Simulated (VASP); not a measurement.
# PbSe in VASP: a series of runs

One slab, PbSe, is run at these levels: PBEsol; tasks: surface energy.

All numbers are computed with VASP 6.6.1; they aren't measurements. Logs are shortened: lines on timing, memory, paths and dates and some standing lists are left out, and cuts for length are marked.

### 1 The slab as given

The cell holds a slab with vacuum, 6 atoms: a = 4.310 Å, b = 4.310 Å, c = 15.095 Å, α = 90.00°, β = 90.00°, γ = 90.00°.

### 2 Surface energy, PBEsol

File INCAR.step1:

```
SYSTEM = PbSe
PREC = Accurate
ENCUT = 310
EDIFF = 1E-5
ISMEAR = 0
SIGMA = 0.2
LREAL = .False.
LASPH = .True.
ALGO = Normal
NELM = 120
LWAVE = .False.
LCHARG = .False.
GGA = PS
KPAR = 8
```

File KPOINTS.step1:

```
Automatic mesh
0
Gamma
  6 6 18
  0 0 0
```

File POSCAR.step1:

```
PbSe
1.0
    4.3096683404      0.0000000000      0.0000000000
    0.0000000000      4.3096683404      0.0000000000
    2.1548341701      2.1548341701      3.0473957081
Pb Se
1 1
Direct
    0.0000000000      0.0000000000      0.0000000000
    0.5000000000      0.5000000000      0.0000000000
```

File INCAR.step2:

```
SYSTEM = PbSe
PREC = Accurate
ENCUT = 310
EDIFF = 1E-5
ISMEAR = 0
SIGMA = 0.2
LREAL = .False.
LASPH = .True.
ALGO = Normal
NELM = 120
LWAVE = .False.
LCHARG = .False.
GGA = PS
KPAR = 8
LVHAR = .True.
LVACPOTAV = .True.
LDIPOL = .True.
IDIPOL = 3
DIPOL = 0.5 0.5 0.5
```

File KPOINTS.step2:

```
Automatic mesh
0
Gamma
  6 6 1
  0 0 0
```

File POSCAR.step2:

```
PbSe
1.0
    4.3096683404      0.0000000000      0.0000000000
    0.0000000000      4.3096683404      0.0000000000
    0.0000000000      0.0000000000     15.0947914145
Pb Se
3 3
Direct
    0.2500000000      0.2500000000      0.2981160770
    0.7500000000      0.7500000000      0.5000000000
    0.2500000000      0.2500000000      0.7018839230
    0.7500000000      0.7500000000      0.2981160770
    0.2500000000      0.2500000000      0.5000000000
    0.7500000000      0.7500000000      0.7018839230
```

Potentials or basis: VASP PAW PBE potentials, release 64 (Pb_d, Se).

Run with:

```sh
$ cat potpaw_PBE.64/Pb_d/POTCAR potpaw_PBE.64/Se/POTCAR > POTCAR
$ cp INCAR.step1 INCAR
$ cp KPOINTS.step1 KPOINTS
$ cp POSCAR.step1 POSCAR
$ mpirun -np 8 vasp_std > vasp.out
$ rm WAVECAR CHG
$ cp INCAR.step2 INCAR
$ cp KPOINTS.step2 KPOINTS
$ cp POSCAR.step2 POSCAR
$ mpirun -np 8 vasp_std > vasp.out
```

OUTCAR:

```text
SYSTEM = PbSe
   PREC = Accurate
   ENCUT = 310
   EDIFF = 1E-5
   ISMEAR = 0
   LREAL = .False.
   LASPH = .True.
   NELM = 120
   GGA = PS

 Found     10 irreducible k-points:

 Following reciprocal coordinates:
            Coordinates               Weight
  0.000000  0.000000  0.000000      1.000000
  0.166667  0.000000  0.000000      4.000000
  0.333333  0.000000  0.000000      4.000000
  0.500000  0.000000  0.000000      2.000000
  0.166667  0.166667  0.000000      4.000000
  0.333333  0.166667  0.000000      8.000000
   k-points           NKPTS =     10   k-points in BZ     NKDIM =     10   number of bands    NBANDS=     36
   number of dos      NEDOS =    301   number of ions     NIONS =      6
   total plane-waves  NPLWV =  70560
   dimension x,y,z NGX =    28 NGY =   28 NGZ =   90
   dimension x,y,z NGXF=    56 NGYF=   56 NGZF=  180
   ions per type =               3   3
   NGX,Y,Z   is equivalent  to a cutoff of  10.80, 10.80,  9.91 a.u.
   NGXF,Y,Z  is equivalent  to a cutoff of  21.60, 21.60, 19.82 a.u.
 SYSTEM =  PbSe
   PREC   = accura    normal or accurate (medium, high low for compatibility)
   ISTART =      0    job   : 0-new  1-cont  2-samecut
   ICHARG =      2    charge: 1-file 2-atom 10-const
   ISPIN  =      1    spin polarized calculation?
   LNONCOLLINEAR =      F non collinear calculations
   LSORBIT =      F    spin-orbit coupling
   LASPH  =      T    aspherical Exc in radial PAW
   ENCUT  =  310.0 eV  22.78 Ry    4.77 a.u.   6.19  6.19 21.67*2*pi/ulx,y,z
   NELM   =    120;   NELMIN=  2; NELMDL= -5     # of ELM steps
   EDIFF  = 0.1E-04   stopping-criterion for ELM
   LREAL  =      F    real-space projection
   EDIFFG = 0.1E-03   stopping-criterion for IOM
   NSW    =      0    number of steps for IOM
   IBRION =     -1    ionic relax: 0-MD 1-quasi-New 2-CG
   NFREE  =      0    steps in history (QN), initial steepest desc. (CG)
   ISIF   =      2    stress and relaxation
   ISYM   =      2    0-nonsym 1-usesym 2-fastsym
   POTIM  = 0.5000    time-step for ionic-motion
   TEBEG  =    0.0;   TEEND  =   0.0 temperature during run

   SCALEE = 1.0000    scale energy and forces
   PSTRESS=    0.0 pullay stress
   NELECT =      60.0000    total number of electrons
   NUPDOWN=      -1.0000    fix difference up-down
   EMIN   =  10.00;   EMAX   =-10.00  energy-range for DOS
   EFERMI =   0.00;   METHOD = LEGACY
   ISMEAR =     0;   SIGMA  =   0.20  broadening in eV -4-tet -1-fermi 0-gaus
   EFERMI_NEDOS =   21; number of points for ismear=-14 and -15
   IALGO  =     38    algorithm
   IMIX   =      4    mixing-type and parameters
     AMIX     =   0.40;   BMIX     =  1.00
     AMIX_MAG =   1.60;   BMIX_MAG =  1.00
  volume/ion in A,a.u.               =      46.73       315.33
  Fermi-wavevector in a.u.,A,eV,Ry     =   0.979235  1.850486 13.046646  0.958901
  Thomas-Fermi vector in A             =   2.110073
   LORBIT       =      0    0 simple, 1 ext, 2 COOP (PROOUT), +10 PAW based schemes
   GGA     = PS    functional components
   LHFCALC =     F    Hartree Fock is set to
   AEXX    =    0.0000 exact exchange contribution
   IVDW    =     0    specifies the selected vdW correction
   LEPSILON=     F    determine dielectric tensor
   LRPA    =     F    only Hartree local field effects (RPA)

   CSHIFT  =0.1000    complex shift for real part using Kramers Kronig

   OMEGAMAX=  -1.0    maximum frequency
 non-spin polarized calculation
 Gauss-broadening in eV      SIGMA  =   0.20
  energy-cutoff  :      310.00
  volume of cell :      280.36
 maximum number of plane-waves:      3488
 NGX is ok and might be reduce to    28
   NGX = 13   NGY = 13   NGZ = 43

 number of electron      60.0000004 magnetization

 DIPCOR: dipole corrections for dipol
 direction  3 min pos     1,
 dipolmoment           0.000000      0.000000     -0.000000 electrons x Angstroem
 Tr[quadrupol]      -133.675795

 energy correction for charged system         0.000000 eV

 dipol+quadrupol energy correction           -0.000000 eV

 added-field ion interaction          0.000000 eV  (added to PSCEN)

 Free energy of the ion-electron system (eV)
  ---------------------------------------------------
  ext. energy  EPLUGINS =         0.00000000
  ---------------------------------------------------
  free energy    TOTEN  =       -26.03166771 eV

  energy without entropy =      -26.03117103  energy(sigma->0) =      -26.03141937

 E-fermi :   1.5523     XC(G=0):  -6.6423

 val. band max:        1.1896185352   @ k =   0.5000   0.0000   0.0000
 cond. band min:       1.9138907592   @ k =   0.5000   0.0000   0.0000
 fundamental gap:      0.7242722240
 Fermi energy:         1.5522807311

 k-point     1 :       0.0000    0.0000    0.0000
  band No.  band energies     occupation
      1     -15.6276      2.00000
      2     -15.6118      2.00000
      3     -15.5257      2.00000
      4     -15.5257      2.00000
      5     -15.5251      2.00000
      6     -15.5251      2.00000
[... 28 lines left out ...]
     35       6.0869      0.00000
     36       6.1344      0.00000

 k-point     2 :       0.1667    0.0000    0.0000
  band No.  band energies     occupation
      1     -15.6184      2.00000
      2     -15.6039      2.00000
      3     -15.5285      2.00000
      4     -15.5284      2.00000
      5     -15.5254      2.00000
      6     -15.5253      2.00000
[... 28 lines left out ...]
     35       5.1618      0.00000
     36       5.2461      0.00000

 k-point     3 :       0.3333    0.0000    0.0000
  band No.  band energies     occupation
      1     -15.6010      2.00000
      2     -15.5895      2.00000
      3     -15.5344      2.00000
      4     -15.5339      2.00000
      5     -15.5250      2.00000
      6     -15.5242      2.00000
[... 28 lines left out ...]
     35       3.7469      0.00000
     36       3.9541      0.00000

 k-point     4 :       0.5000    0.0000    0.0000
  band No.  band energies     occupation
      1     -15.5928      2.00000
      2     -15.5829      2.00000
      3     -15.5378      2.00000
      4     -15.5364      2.00000
      5     -15.5252      2.00000
      6     -15.5237      2.00000
[... 28 lines left out ...]
     35       3.1805      0.00000
     36       3.3707      0.00000

 k-point     5 :       0.1667    0.1667    0.0000
  band No.  band energies     occupation
      1     -15.6111      2.00000
      2     -15.5973      2.00000
      3     -15.5287      2.00000
      4     -15.5282      2.00000
      5     -15.5277      2.00000
      6     -15.5276      2.00000
[... 28 lines left out ...]
     35       4.1721      0.00000
     36       5.4957      0.00000

 k-point     6 :       0.3333    0.1667    0.0000
  band No.  band energies     occupation
      1     -15.5971      2.00000
      2     -15.5844      2.00000
      3     -15.5340      2.00000
      4     -15.5337      2.00000
      5     -15.5276      2.00000
      6     -15.5272      2.00000
[... 28 lines left out ...]
     35       3.9283      0.00000
     36       5.0170      0.00000

 [... further k-points ...]
[... 5 lines left out ...]
  --------------------------------------------------------------------------------------
  -------------------------------------------------------------------------------------
  Total       -1.6839419     -1.6839419     -3.1669035      0.0000000      0.0000000      0.0000000
  in kB       -9.6232742     -9.6232742    -18.0980006      0.0000000      0.0000000      0.0000000
  external PRESSURE =     -12.4481830 kB  Pullay stress =       0.0000000 kB

 VOLUME and BASIS-vectors are now :
 -----------------------------------------------------------------------------
  energy-cutoff  :      310.00
  volume of cell :      280.36
      direct lattice vectors                 reciprocal lattice vectors
     4.309668340  0.000000000  0.000000000     0.232036417  0.000000000  0.000000000
     0.000000000  4.309668340  0.000000000     0.000000000  0.232036417  0.000000000
     0.000000000  0.000000000 15.094791414     0.000000000  0.000000000  0.066248017

 POSITION                                       TOTAL-FORCE (eV/Angst)
 -----------------------------------------------------------------------------------
      1.07742      1.07742      4.50000         0.000000     -0.000000      0.348639
      3.23225      3.23225      7.54740         0.000000     -0.000000     -0.000000
      1.07742      1.07742     10.59479        -0.000000      0.000000     -0.348639
      3.23225      3.23225      4.50000        -0.000000      0.000000      0.093359
      1.07742      1.07742      7.54740        -0.000000      0.000000     -0.000000
      3.23225      3.23225     10.59479        -0.000000      0.000000     -0.093359
 -----------------------------------------------------------------------------------
    total drift:                                0.000000      0.000000     -0.000000

  FREE ENERGIE OF THE ION-ELECTRON SYSTEM (eV)
  ---------------------------------------------------
  free  energy   TOTEN  =       -26.0316677058 eV

  energy  without entropy=      -26.0311710304  energy(sigma->0) =      -26.03141937
```

OSZICAR.step1:

```text
N       E                     dE             d eps       ncg     rms          rms(c)
DAV:   1     0.131602397290E+03    0.13160E+03   -0.72824E+03  1800   0.986E+02
DAV:   2    -0.299138264030E+00   -0.13190E+03   -0.12901E+03  1972   0.298E+02
DAV:   3    -0.902559471190E+01   -0.87265E+01   -0.86556E+01  2332   0.829E+01
DAV:   4    -0.917102834670E+01   -0.14543E+00   -0.14539E+00  1958   0.136E+01
DAV:   5    -0.917603639892E+01   -0.50081E-02   -0.50079E-02  2360   0.218E+00    0.271E+00
DAV:   6    -0.892563569516E+01    0.25040E+00   -0.65239E-01  2654   0.666E+00    0.157E+00
DAV:   7    -0.891802430636E+01    0.76114E-02   -0.10291E-01  2052   0.184E+00    0.818E-01
DAV:   8    -0.891855920239E+01   -0.53490E-03   -0.10219E-02  2074   0.130E+00    0.114E-01
DAV:   9    -0.891826984765E+01    0.28935E-03   -0.19919E-03  2636   0.492E-01    0.450E-02
DAV:  10    -0.891829538122E+01   -0.25534E-04   -0.13406E-04  1996   0.813E-02    0.157E-02
DAV:  11    -0.891829400618E+01    0.13750E-05   -0.28894E-05  1598   0.664E-02
   1 F= -.89182940E+01 E0= -.89176048E+01  d E =-.137839E-02
```

Wall time 16 s (8 MPI ranks of AMD EPYC 9R45 (Zen 5), shared host); peak memory 0.26 GiB.

The run converged, but some of its settings lie outside the range that counts as converged, so its numbers aren't taken as properties of the slab.

What came out:

* Free energy: -26.0317 eV
* Largest force: 0.349 eV/Å
* Band gap on the k mesh: 0.72 eV, direct

Caveat: the PAW data sets were made with another functional, which shifts forces and pressure a little; spin-orbit coupling is left out, which as a rule narrows the gap of such compounds by several tenths of an eV.

(Part 1 of 2 ends here.)
